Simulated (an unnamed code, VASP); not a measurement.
# Cross-check of LaBRh3 between VASP and the unnamed code, part 2 of 3

Aim: how closely do two programs agree when they are given the same cell, functional and k mesh? The cell is taken from a series of runs on this material, whose earlier steps may have relaxed, scaled, displaced or heated it; both programs get it as it stands.

VASP 6.6.1 and the unnamed code.

So far: The structure; the unnamed code: zone-centre phonons, PBEsol.

### Step 3. VASP: zone-centre phonons, PBEsol

Level of this step: PBEsol; plane waves and PAW (La, B, Rh_pv) (VASP).

The same cell, functional, mesh and smearing now go to VASP, with its own data sets.

Lines of VASP's logs that name or quote its potential files are left out.

The input, INCAR:

```
SYSTEM = LaBRh3
PREC = Accurate
ENCUT = 500
EDIFF = 1E-08
NELM = 200
ISMEAR = 1
SIGMA = 0.2
LREAL = .FALSE.
ALGO = Normal
GGA = PS
NBANDS = 36
LASPH = .TRUE.
LORBIT = 11
LWAVE = .FALSE.
LCHARG = .FALSE.
ISIF = 2
IBRION = 8
GGA_COMPAT = .FALSE.
LMAXMIX = 6
KPAR = 2
```

The input, POSCAR:

```
LaBRh3
1.0
    4.2232792706      0.0000000000      0.0000000000
    0.0000000000      4.2232792706      0.0000000000
    0.0000000000      0.0000000000      4.2232792706
La B Rh
1 1 3
Direct
    0.0000000000      0.0000000000      0.0000000000
    0.5000000000      0.5000000000      0.5000000000
    0.0000000000      0.5000000000      0.5000000000
    0.5000000000      0.0000000000      0.5000000000
    0.5000000000      0.5000000000      0.0000000000
```

The input, KPOINTS:

```
Automatic mesh
0
Gamma
8 8 8
0 0 0
```

Potentials, in the order of the species: La, B and Rh_pv (PBE family, release 64).

The run is started by

```
$ mpirun -np 2 vasp_std
```

The log of the run:

```text
[banner, memory and clock lines left out]
running    2 mpi-ranks, on    1 nodes
 distrk:  each k-point on    1 cores,    2 groups
 distr:  one band on    1 cores,    1 groups

 POSCAR found type information on POSCAR LaB Rh
 POSCAR found :  3 types and       5 ions
|                                                                             |
|               ----> ADVICE to this user running VASP <----                  |
|                                                                             |
|     You enforced a specific xc type in the INCAR file but a different       |
|     [... a line on the potential file left out ...]
|     I HOPE YOU KNOW WHAT YOU ARE DOING!                                     |
|                                                                             |

 LDA part: xc-table for (Slater+PW92), standard interpolation
 POSCAR, INCAR and KPOINTS ok, starting setup
 FFT: planning ... GRIDC
 FFT: planning ... GRID_SOFT
 FFT: planning ... GRID
 WAVECAR not read
 entering main loop
       N       E                     dE             d eps       ncg     rms          rms(c)
DAV:   1     0.637975828880E+03    0.63798E+03   -0.31274E+04  3424   0.245E+03
DAV:   2     0.493343902109E+02   -0.58864E+03   -0.56587E+03  2556   0.539E+02
DAV:   3    -0.348927716972E+02   -0.84227E+02   -0.78405E+02  3476   0.164E+02
DAV:   4    -0.433344480834E+02   -0.84417E+01   -0.81527E+01  4600   0.581E+01
DAV:   5    -0.436712710776E+02   -0.33682E+00   -0.33259E+00  3832   0.798E+00    0.229E+01
DAV:   6    -0.414206464190E+02    0.22506E+01   -0.52774E+01  3640   0.463E+01    0.860E+00
DAV:   7    -0.402431715203E+02    0.11775E+01   -0.10918E+01  4032   0.247E+01    0.456E+00
DAV:   8    -0.402182076615E+02    0.24964E-01   -0.59363E-01  4504   0.486E+00    0.170E+00
DAV:   9    -0.402031647295E+02    0.15043E-01   -0.74976E-02  3732   0.186E+00    0.465E-01
DAV:  10    -0.402029397693E+02    0.22496E-03   -0.41651E-03  4408   0.436E-01    0.857E-02
DAV:  11    -0.402029571035E+02   -0.17334E-04   -0.27265E-04  3568   0.116E-01    0.276E-02
DAV:  12    -0.402029560455E+02    0.10580E-05   -0.37869E-05  4552   0.560E-02    0.882E-03
DAV:  13    -0.402029563163E+02   -0.27083E-06   -0.75292E-06  3680   0.209E-02    0.326E-03
DAV:  14    -0.402029562603E+02    0.56036E-07   -0.12767E-06  4280   0.705E-03    0.150E-03
DAV:  15    -0.402029563405E+02   -0.80236E-07   -0.20765E-07  3136   0.240E-03    0.829E-04
DAV:  16    -0.402029562890E+02    0.51541E-07   -0.50325E-08  3292   0.117E-03    0.266E-04
DAV:  17    -0.402029563004E+02   -0.11489E-07   -0.47854E-09  1808   0.621E-04    0.131E-04
DAV:  18    -0.402029563104E+02   -0.99435E-08   -0.17188E-09  1676   0.419E-04
   1 F= -.40202956E+02 E0= -.40199116E+02  d E =-.115207E-01
 Linear response reoptimize wavefunctions to high precision
DAV:   1    -0.402029563124E+02   -0.19891E-08   -0.14328E-09  1824   0.411E-04
DAV:   2    -0.402029563124E+02   -0.81855E-11   -0.51991E-10  1680   0.248E-04
 Linear response DOF=           4
 Linear response progress:
  Degree of freedom:   1/  4
       N       E                     dE             d eps       ncg     rms          rms(c)
RMM:   1    -0.293696408161E+00   -0.29370E+00   -0.85944E-01  6961   0.234E+01
RMM:   2    -0.269189717135E+00    0.24507E-01   -0.10297E-01 10284   0.156E+00    0.902E-02
RMM:   3    -0.272158698520E+00   -0.29690E-02   -0.33176E-02 11653   0.573E-01    0.638E-02
RMM:   4    -0.273279268943E+00   -0.11206E-02   -0.76656E-03 12063   0.221E-01    0.569E-02
RMM:   5    -0.274204034822E+00   -0.92477E-03   -0.18991E-03 11618   0.131E-01    0.216E-02
RMM:   6    -0.274572552150E+00   -0.36852E-03   -0.57672E-04 12404   0.707E-02    0.626E-03
RMM:   7    -0.274453957692E+00    0.11859E-03   -0.17216E-04 12407   0.350E-02    0.750E-03
RMM:   8    -0.274391728433E+00    0.62229E-04   -0.60782E-05 12651   0.209E-02    0.826E-03
RMM:   9    -0.274441595121E+00   -0.49867E-04   -0.20663E-05 12449   0.117E-02    0.624E-03
RMM:  10    -0.274487314676E+00   -0.45720E-04   -0.12164E-05 12034   0.838E-03    0.341E-03
RMM:  11    -0.274555103284E+00   -0.67789E-04   -0.78949E-06 12016   0.858E-03    0.788E-04
RMM:  12    -0.274558013138E+00   -0.29099E-05   -0.45269E-06 12692   0.465E-03    0.678E-04
RMM:  13    -0.274545990050E+00    0.12023E-04   -0.39247E-06 11952   0.391E-03    0.114E-04
RMM:  14    -0.274542847860E+00    0.31422E-05   -0.18577E-06 12073   0.302E-03    0.220E-04
[...]
RMM:  23    -0.274548479594E+00   -0.17115E-06    0.23722E-07 12624   0.194E-03    0.552E-05
RMM:  24    -0.274548681115E+00   -0.20152E-06    0.57861E-07 12856   0.192E-03    0.348E-05
RMM:  25    -0.274548852497E+00   -0.17138E-06    0.27552E-07 12901   0.190E-03    0.284E-05
RMM:  26    -0.274549187877E+00   -0.33538E-06    0.53551E-07 13189   0.189E-03    0.227E-05
RMM:  27    -0.274549326393E+00   -0.13852E-06    0.62316E-07 13143   0.187E-03    0.303E-05
RMM:  28    -0.274549371734E+00   -0.45342E-07    0.57350E-07 13090   0.186E-03    0.321E-05
RMM:  29    -0.274549432968E+00   -0.61233E-07    0.58367E-07 13196   0.186E-03    0.337E-05
RMM:  30    -0.274549460933E+00   -0.27965E-07    0.59363E-07 13226   0.185E-03    0.343E-05
 first order change of Fermi-energy  -0.11114E-03
 force on displaced ion       1 direction 1 :  -7.632  -0.000   0.000
 Linear response progress:
  Degree of freedom:   2/  4
       N       E                     dE             d eps       ncg     rms          rms(c)
RMM:   1    -0.467996616350E-01   -0.46800E-01    0.26005E-02 10289   0.136E+00
RMM:   2    -0.432159983514E-01    0.35837E-02   -0.92093E-03 10331   0.375E-01    0.117E-01
RMM:   3    -0.432365556324E-01   -0.20557E-04   -0.17769E-03 10491   0.165E-01    0.574E-02
RMM:   4    -0.435588591213E-01   -0.32230E-03   -0.61198E-04 11155   0.876E-02    0.130E-02
RMM:   5    -0.435826559635E-01   -0.23797E-04   -0.56994E-05 10865   0.374E-02    0.670E-03
RMM:   6    -0.436035206246E-01   -0.20865E-04   -0.17057E-05 11637   0.128E-02    0.357E-03
RMM:   7    -0.436317114887E-01   -0.28191E-04   -0.30938E-06 11477   0.754E-03    0.164E-03
RMM:   8    -0.436168911792E-01    0.14820E-04   -0.12481E-06 11619   0.415E-03    0.373E-04
RMM:   9    -0.436198206942E-01   -0.29295E-05   -0.30661E-07 11887   0.174E-03    0.126E-04
RMM:  10    -0.436195939423E-01    0.22675E-06   -0.11013E-07 11574   0.112E-03    0.402E-05
RMM:  11    -0.436196894822E-01   -0.95540E-07   -0.24157E-08 11779   0.808E-04    0.243E-05
RMM:  12    -0.436198048706E-01   -0.11539E-06   -0.35849E-10 11455   0.753E-04    0.109E-05
RMM:  13    -0.436198422425E-01   -0.37372E-07   -0.75150E-09 11513   0.721E-04    0.428E-06
RMM:  14    -0.436198602243E-01   -0.17982E-07   -0.36602E-08 11318   0.715E-04    0.317E-06
RMM:  15    -0.436198647308E-01   -0.45065E-08    0.96950E-09 11420   0.709E-04    0.119E-06
 first order change of Fermi-energy  -0.75957E-04
 force on displaced ion       2 direction 1 :  -8.559   0.000   0.000
 Linear response progress:
  Degree of freedom:   3/  4
       N       E                     dE             d eps       ncg     rms          rms(c)
RMM:   1    -0.425964333066E+00   -0.42596E+00    0.23935E+01  6287   0.545E+01
RMM:   2    -0.558207899360E+00   -0.13224E+00   -0.22849E-01 10100   0.284E+00    0.151E-01
RMM:   3    -0.559015913204E+00   -0.80801E-03   -0.80067E-03 10716   0.394E-01    0.874E-02
RMM:   4    -0.559199050362E+00   -0.18314E-03   -0.17247E-03 11235   0.161E-01    0.262E-02
RMM:   5    -0.559194935739E+00    0.41146E-05   -0.25586E-04 12167   0.572E-02    0.108E-02
RMM:   6    -0.559184870885E+00    0.10065E-04   -0.63287E-05 11375   0.300E-02    0.938E-03
RMM:   7    -0.559179041355E+00    0.58295E-05   -0.18329E-05 11351   0.181E-02    0.207E-03
RMM:   8    -0.559185838388E+00   -0.67970E-05   -0.96405E-06 12063   0.908E-03    0.861E-04
RMM:   9    -0.559185900188E+00   -0.61800E-07   -0.38570E-06 11720   0.623E-03    0.240E-04
RMM:  10    -0.559187697255E+00   -0.17971E-05   -0.18339E-06 11508   0.478E-03    0.153E-04
RMM:  11    -0.559189464767E+00   -0.17675E-05   -0.10835E-06 11241   0.418E-03    0.613E-05
RMM:  12    -0.559190182964E+00   -0.71820E-06   -0.11473E-06 11270   0.387E-03    0.196E-05
RMM:  13    -0.559190224989E+00   -0.42025E-07   -0.59298E-07 11262   0.371E-03    0.170E-05
RMM:  14    -0.559190387562E+00   -0.16257E-06   -0.54194E-07 11229   0.357E-03    0.116E-05
RMM:  15    -0.559190537048E+00   -0.14949E-06   -0.27473E-07 11375   0.349E-03    0.980E-06
RMM:  16    -0.559190696129E+00   -0.15908E-06   -0.11734E-07 11514   0.343E-03    0.489E-06
RMM:  17    -0.559190862470E+00   -0.16634E-06   -0.14790E-07 11642   0.340E-03    0.268E-06
RMM:  18    -0.559190824025E+00    0.38445E-07   -0.18674E-08 11727   0.337E-03    0.526E-06
RMM:  19    -0.559190905524E+00   -0.81499E-07   -0.11566E-07 11865   0.335E-03    0.274E-06
RMM:  20    -0.559190929400E+00   -0.23876E-07   -0.76380E-08 11972   0.333E-03    0.362E-06
RMM:  21    -0.559190971258E+00   -0.41858E-07   -0.76565E-08 12078   0.332E-03    0.249E-06
RMM:  22    -0.559190987949E+00   -0.16691E-07   -0.53716E-08 12264   0.331E-03    0.315E-06
RMM:  23    -0.559191004266E+00   -0.16317E-07   -0.61810E-08 12333   0.330E-03    0.288E-06
RMM:  24    -0.559191012761E+00   -0.84950E-08   -0.71537E-08 12480   0.329E-03    0.336E-06
 first order change of Fermi-energy   0.93949E-03
 force on displaced ion       3 direction 1 : -13.501  -0.000   0.000
 Linear response progress:
  Degree of freedom:   4/  4
       N       E                     dE             d eps       ncg     rms          rms(c)
RMM:   1    -0.388939654242E+00   -0.38894E+00    0.27803E+01 10240   0.555E+01
RMM:   2    -0.524666465108E+00   -0.13573E+00   -0.32664E-01 16987   0.317E+00    0.136E-01
RMM:   3    -0.525385316147E+00   -0.71885E-03   -0.10759E-02 18195   0.474E-01    0.702E-02
RMM:   4    -0.525507554586E+00   -0.12224E-03   -0.20777E-03 19994   0.173E-01    0.325E-02
RMM:   5    -0.525506519319E+00    0.10353E-05   -0.29391E-04 19998   0.694E-02    0.106E-02
RMM:   6    -0.525498854703E+00    0.76646E-05   -0.91844E-05 20388   0.299E-02    0.698E-03
RMM:   7    -0.525495861545E+00    0.29932E-05   -0.37242E-05 19911   0.174E-02    0.218E-03
RMM:   8    -0.525490802089E+00    0.50595E-05   -0.17103E-05 20794   0.998E-03    0.880E-04
RMM:   9    -0.525491036443E+00   -0.23435E-06   -0.79639E-06 19489   0.702E-03    0.499E-04
RMM:  10    -0.525491337064E+00   -0.30062E-06   -0.38360E-06 19722   0.530E-03    0.301E-04
RMM:  11    -0.525491937465E+00   -0.60040E-06   -0.29024E-06 19348   0.447E-03    0.190E-04
RMM:  12    -0.525493235740E+00   -0.12983E-05   -0.19565E-06 19302   0.401E-03    0.632E-05
RMM:  13    -0.525493670210E+00   -0.43447E-06   -0.21907E-06 19113   0.373E-03    0.346E-05
RMM:  14    -0.525494117439E+00   -0.44723E-06   -0.14006E-06 19079   0.353E-03    0.186E-05
[...]
RMM:  19    -0.525494646556E+00    0.19326E-07   -0.48567E-07 19655   0.317E-03    0.947E-06
RMM:  20    -0.525494852917E+00   -0.20636E-06   -0.35825E-07 19887   0.314E-03    0.901E-06
RMM:  21    -0.525494696887E+00    0.15603E-06   -0.29072E-07 20078   0.312E-03    0.142E-05
RMM:  22    -0.525494759992E+00   -0.63106E-07   -0.33655E-07 20204   0.310E-03    0.107E-05
RMM:  23    -0.525494769672E+00   -0.96799E-08   -0.36099E-07 20440   0.309E-03    0.136E-05
RMM:  24    -0.525494778412E+00   -0.87402E-08   -0.46486E-07 20519   0.308E-03    0.156E-05
RMM:  25    -0.525494847348E+00   -0.68936E-07   -0.74081E-07 20813   0.308E-03    0.139E-05
RMM:  26    -0.525494849127E+00   -0.17792E-08   -0.81308E-07 20954   0.307E-03    0.152E-05
 first order change of Fermi-energy  -0.42146E-03
 force on displaced ion       3 direction 2 :   0.000  -6.001   0.000
 Linear response finished
```

[end of part 2 of 3]

[Lines on the potential files, build, host, timing and source positions are cut from VASP's logs without a mark.]

[Logs are printed without paths, hosts, clocks, repeated set-up lines and the standing remarks that a program may print on its own settings, such as how far it seeks lower states.]

[Hosts, paths, dates, database ids (printed as entryN), source tags and the programs' standing remarks are cut or masked in the printed files.]

[VASP runs that did not converge can be left out without a line of their own.]
